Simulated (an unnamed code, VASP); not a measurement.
# Cross-check of Cu2O (Cuprite) between VASP and the unnamed code

One calculation is typed for both programs; each brings its own data sets. How far apart do they land? The cell is taken from a series of runs on this material, whose earlier steps may have relaxed, scaled, displaced or heated it; both programs get it as it stands.

Method: plane waves, with VASP 6.6.1 beside it; LDA, in the unnamed code.

### Step 1. Starting point

It takes space group Pn-3m (No. 224, cubic). The conventional cell has a = 4.165 Å, b = 4.165 Å, c = 4.165 Å, α = 90.00°, β = 90.00°, γ = 90.00°. O has 4 Cu at 1.80 Å nearest. Nearest to Cu lie 2 O at 1.80 Å. Farther neighbours and most contacts between anions are not listed.

### Step 2. The unnamed code: relaxation of cell and atoms, LDA, pair 1

The unnamed code runs on its PAW soft_1 files.

The relaxed volume is the usual yardstick between codes: in a stiff, nearly cubic crystal its relative difference is about their pressure difference at one cell divided by the bulk modulus.

input.yaml reads:

```yaml
crystal:
  lattice:
    - [4.1647950722, 0.0, 0.0]
    - [0.0, 4.1647950722, 0.0]
    - [0.0, 0.0, 4.1647950722]
  atoms:
    - { symbol: O, position: [0.0, 0.0, 0.0] }
    - { symbol: O, position: [0.5, 0.5, 0.5] }
    - { symbol: Cu, position: [0.25, 0.25, 0.25] }
    - { symbol: Cu, position: [0.25, 0.75, 0.75] }
    - { symbol: Cu, position: [0.75, 0.75, 0.25] }
    - { symbol: Cu, position: [0.75, 0.25, 0.75] }
kpoints:
  mp_grid: { grid: [8, 8, 8] }
hamiltonian:
  xc: lda
  pseudopotentials: { kind: paw, paw: { folder: soft_1 }, xc_functional: pbe }
scf:
  occupations: { method: fixed }
output:
  forces: true
  stress: true
  eigenvalues: true
relax:
  adjacent_minimum: "off"
  f_tol: 0.001
  max_steps: 60
  cell: { stress_tol: 0.01 }
```

Started as:

```bash
$ dft run input.yaml --threads 8 --pin off --max-ram 16384MiB --backend cpu --events-out ev --progress --plain --runs-dir out
```

Numbers of over 12 decimals in the logs are rounded to 6 here.

The program printed:

```text
Engine: dft, x86_64-unknown-linux-gnu
Pseudopotentials: kind: paw
Pseudopotential: O, paw, valence charge 6, recommended cutoff 420 eV (normal), soft_1/O.paw
Pseudopotential: Cu, paw, valence charge 19, recommended cutoff 420 eV (normal), soft_1/Cu.paw
Functional definition: SPW92
  exchange = slater_x
  correlation = pw_c
Crystal: 6 atoms, lattice volume = 72.241 Å³
Basis set: ecut = 420 eV, 1365 PW (Γ)
Bands: 53, of which v1, the nominal top of the filled ones, is band 44 counted from 1 (43 counted from 0)
Symmetry: 48 space group operations
Space group: Pn-3m (ITA 224), of the structure as read, at distance tolerance 4.2e-5 Å
k-points: 35 of 512
Non-local potential: O, projectors of the file, l = 0: 2, l = 1: 2, l = 2: 1
Non-local potential: Cu, projectors of the file, l = 0: 3, l = 1: 2, l = 2: 3, l = 3: 1
PAW form: soft (Blöchl's): semilocal exchange-correlation on the pseudo side does not see the compensation charge
PAW frozen core: O, regenerated for the run's functional, and the local potential with it (the file was generated under x = pbe(κ = 0.804, μ = 0.219515), c = pbe(β = 0.066725))
PAW frozen core: Cu, regenerated for the run's functional, and the local potential with it (the file was generated under x = pbe(κ = 0.804, μ = 0.219515), c = pbe(β = 0.066725))
PAW one-centre angular grid: O, 110 points (default); XC on 64 Gauss nodes
PAW one-centre angular grid: Cu, 590 points (default); XC on 64 Gauss nodes
Initial density: superposition of atomic densities (chi_scale 0.1, normalization cell, long waves kept (reshape's long-wave potential 0.00 eV rms))
Initial wavefunctions: pseudopotential atomic-orbital guess
Functional: x = slater, c = lda
SCF iter   1: F=—  HF=-27331.066680 eV  |F-HF|=—  |Δ(HF+E_count)|=         —  Δρ=9.51e-2  dr2=3.29e0  ethr=3.10e-3  ⟨swp⟩=4.0  Hψ=5041  notcnv=0  defer=174
preconditioner: auto → Resta (q_TF=auto, 2.820 Å⁻¹)  ε∞=11.3  [insulator: Δε(μ)=0.302 eV  Ē_g=10.203 eV  n_scr=26 (ndim 8)  ℏωp=32.7 eV  f_vac=0.000  ε∞_Penn≈11.3]
SCF iter   2: F=—  HF=-27330.756735 eV  |F-HF|=—  |Δ(HF+E_count)|=   3.10e-1  Δρ=2.65e-2  dr2=1.87e-1  ethr=3.10e-3  ⟨swp⟩=2.0  Hψ=3170  notcnv=0  defer=190
SCF iter   3: F=—  HF=-27330.777928 eV  |F-HF|=—  |Δ(HF+E_count)|=   2.12e-2  Δρ=4.57e-2  dr2=7.95e-1  ethr=2.13e-4  ⟨swp⟩=2.1  Hψ=3388  notcnv=0  defer=223
SCF iter   4: F=—  HF=-27330.652705 eV  |F-HF|=—  |Δ(HF+E_count)|=   1.25e-1  Δρ=5.24e-3  dr2=1.18e-2  ethr=2.13e-4  ⟨swp⟩=2.0  Hψ=3569  notcnv=0  defer=231
SCF iter   5: F=—  HF=-27330.643028 eV  |F-HF|=—  |Δ(HF+E_count)|=   9.68e-3  Δρ=2.33e-3  dr2=2.45e-3  ethr=1.34e-5  ⟨swp⟩=2.0  Hψ=3233  notcnv=0  defer=238
SCF iter   6: F=—  HF=-27330.645770 eV  |F-HF|=—  |Δ(HF+E_count)|=   2.74e-3  Δρ=8.81e-4  dr2=5.44e-4  ethr=2.78e-6  ⟨swp⟩=2.0  Hψ=2735  notcnv=0  defer=237
SCF iter   7: F=—  HF=-27330.645705 eV  |F-HF|=—  |Δ(HF+E_count)|=   6.49e-5  Δρ=2.32e-4  dr2=3.17e-5  ethr=6.18e-7  ⟨swp⟩=1.8  Hψ=1919  notcnv=0  defer=122
SCF iter   8: F=—  HF=-27330.645713 eV  |F-HF|=—  |Δ(HF+E_count)|=   7.35e-6  Δρ=1.08e-4  dr2=4.17e-6  ethr=3.61e-8  ⟨swp⟩=2.3  Hψ=2753  notcnv=0  defer=105
SCF iter   9: F=-27330.645713 eV  HF=-27330.645713 eV  |F-HF|=6.08e-9  |Δ(HF+E_count)|=   1.20e-7  Δρ=1.00e-5  dr2=5.98e-8  ethr=1.14e-10  ⟨swp⟩=8.8  Hψ=8675  notcnv=0
SCF 1 converged in 9 iterations: F = -27330.645713 eV  dr2 = 5.98e-8
  greatest PAW one-centre occupation: 1.000 electrons in one spin orbital (limit 2), on the Cu atom at site 5 (counted from 0), in its partial waves of l = 0
relax step   1: F+E_penalty+E_count = -27330.64571261 eV  Δ(F+E_penalty+E_count) = +0.000e0 eV  max|allowed force component| = 4.240e-18 eV/Å  Δτ_max = 0.0000 Å  P = -0.003 GPa  Ω = 72.241 Å³  (9 SCF iters, dr2 threshold 1.00e-7 eV, accepted)
Initial density: handed on by an earlier stage of this run
Initial wavefunctions: pseudopotential atomic-orbital guess (no wavefunctions were taken with the density)
iter 1 solved again at ethr=4.11e-8 eV; its pass at ethr=3.10e-3 eV (dr2=3.61e-5 eV) is discarded
SCF iter   1: F=—  HF=-27330.645712 eV  |F-HF|=—  |Δ(HF+E_count)|=         —  Δρ=1.01e-5  dr2=6.07e-8  ethr=4.11e-8  ⟨swp⟩=3.0  Hψ=9737  notcnv=0  defer=230
preconditioner: auto → Resta (q_TF=auto, 2.820 Å⁻¹)  ε∞=10.7  [insulator: Δε(μ)=0.706 eV  Ē_g=10.471 eV  n_scr=26 (ndim 8)  ℏωp=32.7 eV  f_vac=0.013  ε∞_Penn≈10.7]
SCF iter   2: F=—  HF=-27330.645713 eV  |F-HF|=—  |Δ(HF+E_count)|=   1.80e-7  Δρ=7.57e-6  dr2=3.65e-8  ethr=6.89e-11  ⟨swp⟩=2.1  Hψ=2468  notcnv=0  defer=172
SCF iter   3: F=—  HF=-27330.645713 eV  |F-HF|=—  |Δ(HF+E_count)|=   2.35e-9  Δρ=8.84e-6  dr2=2.70e-8  ethr=4.15e-11  ⟨swp⟩=2.0  Hψ=2517  notcnv=0  defer=172
SCF iter   4: F=—  HF=-27330.645713 eV  |F-HF|=—  |Δ(HF+E_count)|=   5.67e-9  Δρ=1.65e-6  dr2=2.18e-9  ethr=3.06e-11  ⟨swp⟩=2.1  Hψ=2544  notcnv=0  defer=172
SCF iter   5: F=—  HF=-27330.645713 eV  |F-HF|=—  |Δ(HF+E_count)|=  9.64e-10  Δρ=1.83e-6  dr2=1.74e-9  ethr=2.48e-12  ⟨swp⟩=2.0  Hψ=2731  notcnv=0  defer=172
SCF iter   6: F=—  HF=-27330.645713 eV  |F-HF|=—  |Δ(HF+E_count)|=  3.49e-10  Δρ=4.94e-7  dr2=9.04e-11  ethr=1.98e-12  ⟨swp⟩=2.0  Hψ=2565  notcnv=0  defer=172
SCF iter   7: F=—  HF=-27330.645713 eV  |F-HF|=—  |Δ(HF+E_count)|=  1.09e-10  Δρ=1.19e-7  dr2=6.61e-12  ethr=1.00e-12  ⟨swp⟩=1.0  Hψ=1751  notcnv=0  defer=172
SCF iter   8: F=-27330.645713 eV  HF=-27330.645713 eV  |F-HF|=1.82e-11  |Δ(HF+E_count)|=  3.64e-12  Δρ=1.83e-8  dr2=1.64e-13  ethr=1.00e-12  ⟨swp⟩=10.0  Hψ=8050  notcnv=0
SCF 2 converged in 8 iterations: F = -27330.645713 eV  dr2 = 1.64e-13
relax step   2: F+E_penalty+E_count = -27330.64571262 eV  Δ(F+E_penalty+E_count) = -4.107e-9 eV  max|allowed force component| = 2.698e-18 eV/Å  Δτ_max = 0.0000 Å  P = -0.004 GPa  Ω = 72.241 Å³  stress off target by 3.99e-3 GPa  SCF on the basis re-selected at this cell (its energy is not comparable with the rows above)  (8 SCF iters)
basis re-selected at this cell: Δ(F+E_penalty+E_count) = -4.107e-9 eV, ΔP = -0.001 GPa vs the last step (what re-selecting the basis moved, of the pressure what is left beyond the Pulay correction that the steps carried, after the strain that the cell walked since its last selection, with what the two solves' SCF thresholds leave and, on support functions, any second-order correction that the steps lacked; it is no m [...]
SCF converged after 8 iterations
Free energy (F): -27330.645713 eV
Harris-Foulkes:  -27330.645713 eV  (|F-HF|=1.82e-11)
Internal energy: -27330.645713 eV  (E = F + TS)
E sigma→0 (E₀):  -27330.645713 eV
Fermi energy:    11.469801 eV
--- Per-component energies (eV) ---
  E_band       = -1796.314494
  E_kinetic    = 1382.744517
  E_local      = -21086.413783  (includes V_loc(G=0)·N_el)
  E_nonlocal   = 3701.747744
  E_hartree    = 8905.943116
  E_xc         = -410.938648
  E_vxc        = -531.156291  (∫ρ·V_xc dr)
  E_paw        = -7295.433550  (= ΣΔE_a)
  E_vpaw       = -3075.128720  (= ΣTr[D̂ρ^β])
  E_aug_tail   = 0.005750  (compensation charges beyond the density's cutoff)
  E_ewald      = -12530.293346
  E_core_change = 1.992487  (= ΣΔE_core)
  E_smearing   = -0.000000  (= −TS)
  E_closure    = 0.000000  (closes the sum)
  Σ components = -27330.645713   (vs F -27330.645713, Δ=0.00e0)
--- Forces (eV/Å), atoms counted from 1 ---
  atom   1  O      0.00000000     0.00000000    -0.00000000
  atom   2  O      0.00000000    -0.00000000    -0.00000000
  atom   3  Cu    -0.00000000    -0.00000000     0.00000000
  atom   4  Cu     0.00000000    -0.00000000    -0.00000000
  atom   5  Cu     0.00000000     0.00000000    -0.00000000
  atom   6  Cu     0.00000000    -0.00000000     0.00000000
  max |Σ_I F_I| component: 4.63e-18 eV/Å
--- Stress (GPa, compression-positive) ---
       -0.003995       0.000000       0.000000
        0.000000      -0.003995       0.000000
        0.000000       0.000000      -0.003995
  P = ⅓ Tr σ = -0.0040 GPa (-0.040 kbar)
--- Band table (eV; the first three rows and the last of 35) ---
  k-point 0: bands = [... 40 lower, 9.7530, 11.4698, 11.4698, 11.4698, 12.1761, 12.4371, 12.4371, 19.7354, ... 5 higher]
  k-point 1: bands = [... 40 lower, 9.7357, 10.7533, 11.4259, 11.4259, 12.3146, 12.7196, 13.2108, 19.3895, ... 5 higher]
  k-point 2: bands = [... 40 lower, 9.7596, 9.9063, 11.2998, 11.2998, 12.7090, 13.4420, 14.0778, 18.5295, ... 5 higher]
  k-point 34: bands = [... 40 lower, 10.3840, 10.8452, 10.8452, 10.8452, 13.7844, 13.7844, 13.7844, 16.5560, ... 5 higher]
--- Relaxed structure (1 steps of the walk, 1 accepted, 1 SCFs on fresh bases) ---
  F+E_penalty+E_count = -27330.64571262 eV   max|allowed force component| = 2.698e-18 eV/Å   (the final SCF, on the basis selected at the relaxed cell)
  cell:  # Å, volume = 72.2405 Å³
    - [4.1647950722, 0.0, 0.0]
    - [0.0, 4.1647950722, 0.0]
    - [0.0, 0.0, 4.1647950722]
  atoms:
    - { symbol: O, position: [0.0, 0.0, 0.0] }
    - { symbol: O, position: [0.5, 0.5, 0.5] }
    - { symbol: Cu, position: [0.25, 0.25, 0.25] }
    - { symbol: Cu, position: [0.25, 0.75, 0.75] }
    - { symbol: Cu, position: [0.75, 0.75, 0.25] }
    - { symbol: Cu, position: [0.75, 0.25, 0.75] }
```

Wall time 2.4 s (8 threads of AMD EPYC 7B13 (Zen 3), shared host); peak memory 0.59 GiB.

(Continued in part 2 of 2.)

[Lines on the potential files, build, host, timing and source positions are cut from VASP's logs without a mark.]

[Logs are printed without paths, hosts, clocks, repeated set-up lines and the standing remarks that a program may print on its own settings, such as how far it seeks lower states.]

[Hosts, paths, dates, database ids (printed as entryN), source tags and the programs' standing remarks are cut or masked in the printed files.]

[VASP runs that did not converge can be left out without a line of their own.]
